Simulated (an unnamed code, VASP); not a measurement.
# Two plane-wave programs on CoPd3

```
CELL_PARAMETERS angstrom
3.85037 0.00000 0.00000
0.00000 3.85037 0.00000
0.00000 0.00000 3.85037
ATOMIC_POSITIONS crystal
Co 0.00000 0.00000 0.00000
Pd 0.00000 0.50000 0.50000
Pd 0.50000 0.00000 0.50000
Pd 0.50000 0.50000 0.00000
```

Alike in both runs: task single point; functional LDA; k mesh 6 × 6 × 6; occupations fermi-dirac, width 0.1 eV; collinear spin.

|  | VASP | unnamed code |
| --- | --- | --- |
| version | VASP 6.6.1 | unnamed code |
| potentials or method | VASP PAW LDA potentials, release 64 (Co, Pd), cutoff 520 eV | plane waves, PAW |
| valence electrons in the cell | 39 | 71 |

|  | VASP | unnamed code | unnamed code less VASP |
| --- | --- | --- | --- |
| pressure (GPa) | -12.8 | -12.9 | -0.10 |
| net moment per atom (μB) | 0.65 | 0.68 | +0.022 |
| size of the moment on the site where the two differ most (μB) | 1.90 | 1.98 | +0.081 |

LDA's correlation is that of Perdew and Zunger in VASP and of Perdew and Wang (1992) in the unnamed code. Site moments also hang on the region over which each program counts them. VASP's potentials hold 39 valence electrons a cell and the unnamed code's 71, so a difference there can come from the potentials and not from the codes.
